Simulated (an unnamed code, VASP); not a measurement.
# CoCuAs2: VASP beside the unnamed code

Wanted: the spread between two codes on one cell, functional and k mesh. The cell is invented: As first built, before any earlier steps moved the atoms (in the runner's words): it takes the CoNiAs2 structure with some of its atoms replaced by other elements, volume scaled by an estimate. It may not be a known or stable phase. The cell is a member of a volume series, scaled by 0.94 from a relaxed one, so a pressure remains.

Main program and level: unnamed code; plane waves, with VASP 6.6.1 beside it; single point at PBE, DFT+U.

### Step 1. The starting structure

Symmetry: P-3m1, No. 164, trigonal system. Conventional cell: a = 3.701 Å, b = 3.701 Å, c = 4.901 Å, α = 90.00°, β = 90.00°, γ = 120.00°. As has 3 Co at 2.38 Å and 3 Cu at 2.56 Å nearest. Cu has 2 Co at 2.45 Å and 6 As at 2.56 Å nearest. Nearest to Co lie 6 As at 2.38 Å and 2 Cu at 2.45 Å. As first built, before any earlier steps moved the atoms (in the runner's words): sites of the CoNiAs2 structure (space group 164) filled with other elements, volume scaled by an estimate. Farther neighbours are not listed.

### Step 2. VASP: single point, PBE, DFT+U, volume scaled by 0.94

A single point gives forces, pressure and levels at one fixed geometry, so differences don't come from the geometry; what else differs is listed under the comparison.

Lines of VASP's logs that name or quote its potential files are left out.

Input file INCAR:

```
SYSTEM = CoCuAs2
PREC = Accurate
ENCUT = 400
EDIFF = 1E-06
NELM = 100
ISMEAR = 0
SIGMA = 0.05
LREAL = .FALSE.
ALGO = Normal
GGA = PE
NBANDS = 23
ISPIN = 2
MAGMOM = 0.086 0.086 0.004 -1.281
LDAU = .TRUE.
LDAUTYPE = 2
LDAUL = -1 2 2
LDAUU = 0 5 4.5
LDAUJ = 0 0 0
LDAUPRINT = 1
LASPH = .TRUE.
LMAXMIX = 4
LORBIT = 11
LWAVE = .FALSE.
LCHARG = .FALSE.
KPAR = 2
ISIF = 2
```

Input file POSCAR:

```
CoCuAs2
1.0
    3.7013310533      0.0000000000      0.0000000000
   -1.8506655266      3.2054468394      0.0000000000
    0.0000000000      0.0000000000      4.9007413068
As Cu Co
2 1 1
Direct
    0.6666666700      0.3333333300      0.2864389183
    0.3333333300      0.6666666700      0.7135610817
    0.0000000000      0.0000000000      0.0000000000
    0.0000000000      0.0000000000      0.5000000000
```

Input file KPOINTS:

```
Automatic mesh
0
Gamma
6 6 4
0 0 0
```

PAW data sets: As, Cu and Co (PBE family, release 64).

On the command line:

```console
$ mpirun -np 2 vasp_std
```

Numbers of over 12 decimals in the logs are rounded to 6 here.

Output:

```text
[banner, memory and clock lines left out]
running    2 mpi-ranks, on    1 nodes
 distrk:  each k-point on    1 cores,    2 groups
 distr:  one band on    1 cores,    1 groups

 POSCAR found type information on POSCAR AsCuCo
 POSCAR found :  3 types and       4 ions
 LDA part: xc-table for (Slater+PW92), standard interpolation
 POSCAR, INCAR and KPOINTS ok, starting setup
 FFT: planning ... GRIDC
 FFT: planning ... GRID_SOFT
 FFT: planning ... GRID
 WAVECAR not read
 entering main loop
       N       E                     dE             d eps       ncg     rms          rms(c)
DAV:   1     0.178905001047E+03    0.17891E+03   -0.11165E+04  2224   0.127E+03
DAV:   2    -0.426128683782E+01   -0.18317E+03   -0.17265E+03  2299   0.278E+02
DAV:   3    -0.154786867271E+02   -0.11217E+02   -0.10884E+02  2771   0.864E+01
DAV:   4    -0.157459796232E+02   -0.26729E+00   -0.26690E+00  2517   0.129E+01
DAV:   5    -0.157548776315E+02   -0.88980E-02   -0.88970E-02  3237   0.249E+00    0.116E+01
DAV:   6    -0.160926070403E+02   -0.33773E+00   -0.10860E+01  2617   0.873E+01    0.911E+00
DAV:   7    -0.153170131813E+02    0.77559E+00   -0.70789E+00  2665   0.491E+01    0.672E+00
DAV:   8    -0.150566489509E+02    0.26036E+00   -0.17691E+00  2741   0.369E+01    0.254E+00
DAV:   9    -0.150742654970E+02   -0.17617E-01   -0.30704E-01  3710   0.120E+01    0.111E+00
DAV:  10    -0.150827665929E+02   -0.85011E-02   -0.36579E-02  3336   0.328E+00    0.578E-01
DAV:  11    -0.150928226088E+02   -0.10056E-01   -0.21280E-02  3944   0.209E+00    0.423E-01
DAV:  12    -0.150984664939E+02   -0.56439E-02   -0.16029E-02  4024   0.201E+00    0.254E-01
DAV:  13    -0.151004683977E+02   -0.20019E-02   -0.59855E-03  4044   0.936E-01    0.171E-01
DAV:  14    -0.151017825430E+02   -0.13141E-02   -0.49864E-03  3725   0.807E-01    0.123E-01
[...]
DAV:  27    -0.151060961658E+02   -0.17914E-04   -0.91284E-05  3548   0.988E-02    0.288E-02
DAV:  28    -0.151060396766E+02    0.56489E-04   -0.86392E-04  3396   0.228E-01    0.333E-02
DAV:  29    -0.151060961972E+02   -0.56521E-04   -0.41208E-04  3252   0.177E-01    0.149E-02
DAV:  30    -0.151061031537E+02   -0.69565E-05   -0.38985E-05  3384   0.591E-02    0.753E-03
DAV:  31    -0.151061066578E+02   -0.35041E-05   -0.61973E-05  2992   0.678E-02    0.521E-03
DAV:  32    -0.151061065066E+02    0.15119E-06   -0.19497E-05  2288   0.402E-02    0.403E-03
DAV:  33    -0.151061077432E+02   -0.12366E-05   -0.42742E-05  2153   0.519E-02    0.360E-03
DAV:  34    -0.151061085085E+02   -0.76538E-06   -0.33712E-06  1334   0.199E-02
   1 F= -.15106109E+02 E0= -.15105393E+02  d E =-.143143E-02  mag=    -0.8505
```

Parts of OUTCAR (step 2):

```text
ion  position               nearest neighbor table
   1  0.667  0.333  0.286-   4 2.38   4 2.38   4 2.38   3 2.56   3 2.56   3 2.56
   2  0.333  0.667  0.714-   4 2.38   4 2.38   4 2.38   3 2.56   3 2.56   3 2.56
   3  0.000  0.000  0.000-   4 2.45   4 2.45   1 2.56   2 2.56   1 2.56   2 2.56   1 2.56   2 2.56

  LATTYP: Found a hexagonal cell.
 ALAT       =     3.7013310533
 C/A-ratio  =     1.3240483589

 Subroutine GETGRP returns: Found 12 space group operations
 (whereof 12 operations were pure point group operations)

The static configuration has the point symmetry D_3d.

 Found     24 irreducible k-points:

   k-points           NKPTS =     24   k-points in BZ     NKDIM =     24   number of bands    NBANDS=     23

   dimension x,y,z NGX =    24 NGY =   24 NGZ =   32
   dimension x,y,z NGXF=    48 NGYF=   48 NGZF=   64

   ENCUT  =  400.0 eV  29.40 Ry    5.42 a.u.   6.04  6.04  7.99*2*pi/ulx,y,z

   NELECT =      30.0000    total number of electrons

 k-points in reciprocal lattice and weights: Automatic mesh
   0.00000000  0.00000000  0.00000000       0.007
   0.16666667  0.00000000  0.00000000       0.042
   0.33333333  0.00000000  0.00000000       0.042
   0.50000000 -0.00000000  0.00000000       0.021
   0.16666667  0.16666667  0.00000000       0.042
   0.33333333  0.16666667  0.00000000       0.083
   0.33333333  0.33333333  0.00000000       0.014
   0.00000000  0.00000000  0.25000000       0.014
   0.16666667  0.00000000  0.25000000       0.042
[...]
0.33333333  0.16666667  0.50000000       0.083
   0.33333333  0.33333333  0.50000000       0.014

atom =   3  type =  2  l = 2

 onsite density matrix

spin component  1

  0.9301  0.0000 -0.0000 -0.0116  0.0000
  0.0000  0.9486 -0.0000  0.0000 -0.0116
 -0.0000 -0.0000  0.9167  0.0000  0.0000
 -0.0116  0.0000  0.0000  0.9486 -0.0000
  0.0000 -0.0116  0.0000 -0.0000  0.9301

spin component  2

  0.9394  0.0000 -0.0000 -0.0091  0.0000
  0.0000  0.9393 -0.0000  0.0000 -0.0091
 -0.0000 -0.0000  0.9434  0.0000  0.0000
 -0.0091  0.0000  0.0000  0.9393 -0.0000
  0.0000 -0.0091  0.0000 -0.0000  0.9394

 occupancies and eigenvectors

  o =  0.9167  v = -0.0000  0.0000 -1.0000 -0.0000  0.0000  0.0000  0.0000  0.0000  0.0000  0.0000      0.0000  0.0000  0.0000  0.0000  0.0000  0.0000  0.0000  0.0000  0.0000  0.0000
  o =  0.9245  v = -0.9008  0.0001  0.0000 -0.4343  0.0002  0.0000  0.0000  0.0000  0.0000  0.0000      0.0000  0.0000  0.0000  0.0000  0.0000  0.0000  0.0000  0.0000  0.0000  0.0000
  o =  0.9245  v =  0.0002  0.4343  0.0000  0.0001  0.9008  0.0000  0.0000  0.0000  0.0000  0.0000      0.0000  0.0000  0.0000  0.0000  0.0000  0.0000  0.0000  0.0000  0.0000  0.0000
  o =  0.9303  v =  0.0000  0.0000  0.0000  0.0000  0.0000  0.7064 -0.0001  0.0000  0.7078 -0.0001      0.0000  0.0000  0.0000  0.0000  0.0000  0.0000  0.0000  0.0000  0.0000  0.0000
  o =  0.9303  v =  0.0000  0.0000  0.0000  0.0000  0.0000 -0.0001 -0.7078  0.0000 -0.0001 -0.7064      0.0000  0.0000  0.0000  0.0000  0.0000  0.0000  0.0000  0.0000  0.0000  0.0000
  o =  0.9434  v =  0.0000  0.0000  0.0000  0.0000  0.0000  0.0000  0.0000  1.0000 -0.0000 -0.0000      0.0000  0.0000  0.0000  0.0000  0.0000  0.0000  0.0000  0.0000  0.0000  0.0000
  o =  0.9484  v =  0.0000  0.0000  0.0000  0.0000  0.0000  0.7078  0.0001 -0.0000 -0.7064 -0.0001      0.0000  0.0000  0.0000  0.0000  0.0000  0.0000  0.0000  0.0000  0.0000  0.0000
  o =  0.9484  v =  0.0000  0.0000  0.0000  0.0000  0.0000  0.0001 -0.7064  0.0000 -0.0001  0.7078      0.0000  0.0000  0.0000  0.0000  0.0000  0.0000  0.0000  0.0000  0.0000  0.0000
  o =  0.9541  v = -0.4343 -0.0002  0.0000  0.9008  0.0001  0.0000  0.0000  0.0000  0.0000  0.0000      0.0000  0.0000  0.0000  0.0000  0.0000  0.0000  0.0000  0.0000  0.0000  0.0000
  o =  0.9541  v =  0.0001 -0.9008  0.0000 -0.0002  0.4343  0.0000  0.0000  0.0000  0.0000  0.0000      0.0000  0.0000  0.0000  0.0000  0.0000  0.0000  0.0000  0.0000  0.0000  0.0000

atom =   4  type =  3  l = 2

 onsite density matrix

spin component  1

  0.7383 -0.0000 -0.0000  0.2154 -0.0000
 -0.0000  0.5746  0.0000  0.0000  0.2154
 -0.0000  0.0000  0.7082 -0.0000  0.0000
  0.2154  0.0000 -0.0000  0.5746  0.0000
 -0.0000  0.2154  0.0000  0.0000  0.7383

spin component  2

  0.8496 -0.0000 -0.0000  0.0545 -0.0000
 -0.0000  0.8687  0.0000  0.0000  0.0545
 -0.0000  0.0000  0.8996 -0.0000  0.0000
  0.0545  0.0000 -0.0000  0.8687  0.0000
 -0.0000  0.0545  0.0000  0.0000  0.8496

 occupancies and eigenvectors

  o =  0.4260  v =  0.5678  0.0002  0.0000 -0.8232 -0.0001  0.0000  0.0000  0.0000  0.0000  0.0000      0.0000  0.0000  0.0000  0.0000  0.0000  0.0000  0.0000  0.0000  0.0000  0.0000
  o =  0.4260  v = -0.0001  0.8232  0.0000  0.0002 -0.5678  0.0000  0.0000  0.0000  0.0000  0.0000      0.0000  0.0000  0.0000  0.0000  0.0000  0.0000  0.0000  0.0000  0.0000  0.0000
  o =  0.7082  v = -0.0000  0.0000 -1.0000 -0.0000  0.0000  0.0000  0.0000  0.0000  0.0000  0.0000      0.0000  0.0000  0.0000  0.0000  0.0000  0.0000  0.0000  0.0000  0.0000  0.0000
  o =  0.8038  v =  0.0000  0.0000  0.0000  0.0000  0.0000  0.7656  0.0001  0.0000 -0.6433 -0.0002      0.0000  0.0000  0.0000  0.0000  0.0000  0.0000  0.0000  0.0000  0.0000  0.0000
  o =  0.8038  v =  0.0000  0.0000  0.0000  0.0000  0.0000  0.0002 -0.6433 -0.0000 -0.0001  0.7656      0.0000  0.0000  0.0000  0.0000  0.0000  0.0000  0.0000  0.0000  0.0000  0.0000
  o =  0.8869  v = -0.8232  0.0001  0.0000 -0.5678  0.0002  0.0000  0.0000  0.0000  0.0000  0.0000      0.0000  0.0000  0.0000  0.0000  0.0000  0.0000  0.0000  0.0000  0.0000  0.0000
  o =  0.8869  v =  0.0002  0.5678  0.0000  0.0001  0.8232  0.0000  0.0000  0.0000  0.0000  0.0000      0.0000  0.0000  0.0000  0.0000  0.0000  0.0000  0.0000  0.0000  0.0000  0.0000
  o =  0.8996  v =  0.0000  0.0000  0.0000  0.0000  0.0000  0.0000 -0.0000  1.0000  0.0000 -0.0000      0.0000  0.0000  0.0000  0.0000  0.0000  0.0000  0.0000  0.0000  0.0000  0.0000
  o =  0.9145  v =  0.0000  0.0000  0.0000  0.0000  0.0000  0.6433 -0.0002 -0.0000  0.7656 -0.0001      0.0000  0.0000  0.0000  0.0000  0.0000  0.0000  0.0000  0.0000  0.0000  0.0000
  o =  0.9145  v =  0.0000  0.0000  0.0000  0.0000  0.0000  0.0001  0.7656  0.0000  0.0002  0.6433      0.0000  0.0000  0.0000  0.0000  0.0000  0.0000  0.0000  0.0000  0.0000  0.0000

 average (electrostatic) potential at core
       1 -47.4339       2 -47.4339       3 -62.8905       4 -80.1946

 E-fermi :   7.4144

 spin component 1
 k-point     1 :       0.0000    0.0000    0.0000
  band No.  band energies     occupation
    ...
      8       3.2273      1.00000
      9       4.4759      1.00000
     10       4.4759      1.00000
     11       6.4683      1.00000
     12       6.4683      1.00000
     13       7.7254      0.00000
     14       8.0393      0.00000
     15       8.0393      0.00000
     16       9.7961      0.00000
     17      10.8228      0.00000
    ...

 k-point     2 :       0.1667    0.0000    0.0000
  band No.  band energies     occupation
    ...
     10       4.5302      1.00000
     11       6.2643      1.00000
     12       6.3178      1.00000
     13       6.3468      1.00000
     14       7.3716      0.88659
     15       7.6430      0.00000
     16       9.6880      0.00000
     17      10.4091      0.00000
     18      11.2813      0.00000
     19      12.8592      0.00000
    ...

 k-point     3 :       0.3333    0.0000    0.0000
  band No.  band energies     occupation
    ...
     11       4.8288      1.00000
     12       5.7397      1.00000
     13       5.9371      1.00000
     14       6.5939      1.00000
     15       7.0230      1.00000
     16       8.4364      0.00000
     17       9.9840      0.00000
     18      11.7814      0.00000
     19      12.1675      0.00000
     20      13.9547      0.00000
    ...

 k-point     4 :       0.5000   -0.0000    0.0000
  band No.  band energies     occupation
    ...
     11       4.8161      1.00000
     12       4.8336      1.00000
     13       5.5870      1.00000
     14       6.0082      1.00000
     15       6.4362      1.00000
     16       7.9252      0.00000
     17       9.7217      0.00000
     18      11.9276      0.00000
     19      11.9436      0.00000
     20      13.3339      0.00000
    ...

 k-point     5 :       0.1667    0.1667    0.0000
  band No.  band energies     occupation
    ...
     11       5.5369      1.00000
     12       6.0467      1.00000
     13       6.0579      1.00000
     14       6.5388      1.00000
     15       7.3127      0.99799
     16       9.3939      0.00000
     17      10.1493      0.00000
     18      10.4312      0.00000
     19      13.1074      0.00000
     20      14.0230      0.00000
    ...

 k-point     6 :       0.3333    0.1667    0.0000
  band No.  band energies     occupation
    ...
     11       5.3348      1.00000
     12       5.5053      1.00000
     13       5.6667      1.00000
     14       6.1597      1.00000
     15       6.5619      1.00000
     16       7.9087      0.00000
     17       9.6875      0.00000
     18      10.3137      0.00000
     19      12.1593      0.00000
     20      13.2524      0.00000
    ...

  Total        1.8668949      1.8668951      2.5192272      0.0000000     -0.0000000      0.0000000
  in kB       51.4425124     51.4425162     69.4176056      0.0000000     -0.0000000      0.0000000
  external PRESSURE =      57.4342114 kB  Pullay stress =       0.0000000 kB

  energy-cutoff  :      400.00
  volume of cell :       58.14
      direct lattice vectors                 reciprocal lattice vectors
     3.701331053  0.000000000  0.000000000     0.270173077  0.155984493  0.000000000
    -1.850665527  3.205446839  0.000000000     0.000000000  0.311968986  0.000000000
     0.000000000  0.000000000  4.900741307     0.000000000  0.000000000  0.204050762

 POSITION                                       TOTAL-FORCE (eV/Angst)
 -----------------------------------------------------------------------------------
      1.85067      1.06848      1.40376        -0.000000      0.000000     -0.125972
     -0.00000      2.13696      3.49698         0.000000     -0.000000      0.125972
      0.00000      0.00000      0.00000         0.000000      0.000000      0.000000
      0.00000      0.00000      2.45037         0.000000      0.000000      0.000000
 -----------------------------------------------------------------------------------
    total drift:                                0.000000     -0.000000      0.000000

  FREE ENERGIE OF THE ION-ELECTRON SYSTEM (eV)
  ---------------------------------------------------
  free  energy   TOTEN  =       -15.1061085085 eV

  energy  without entropy=      -15.1046770820  energy(sigma->0) =      -15.10539280

 total charge
# of ion       s       p       d       tot
------------------------------------------
    1        1.245   1.442   0.070   2.758
    2        1.245   1.442   0.070   2.758
    3        0.407   0.382   9.352  10.141
    4        0.452   0.557   7.632   8.642
--------------------------------------------------
tot          3.350   3.823  17.125  24.298

 magnetization (x)
# of ion       s       p       d       tot
------------------------------------------
    1       -0.009   0.057   0.001   0.048
    2       -0.009   0.057   0.001   0.048
    3       -0.002   0.018  -0.027  -0.011
    4       -0.005  -0.012  -1.003  -1.020
--------------------------------------------------
tot         -0.026   0.119  -1.029  -0.935

[... 6 further parts left out ...]
```

The cell holds one magnetic atom, so no antiferromagnetic order fits into it. A U on the itinerant d states of such a compound is hard to justify; it moves the bands at the Fermi level and favours large moments.

(Part 1 of 3 ends here.)

[Lines on the potential files, build, host, timing and source positions are cut from VASP's logs without a mark.]

[Logs are printed without paths, hosts, clocks, repeated set-up lines and the standing remarks that a program may print on its own settings, such as how far it seeks lower states.]

[Hosts, paths, dates, database ids (printed as entryN), source tags and the programs' standing remarks are cut or masked in the printed files.]
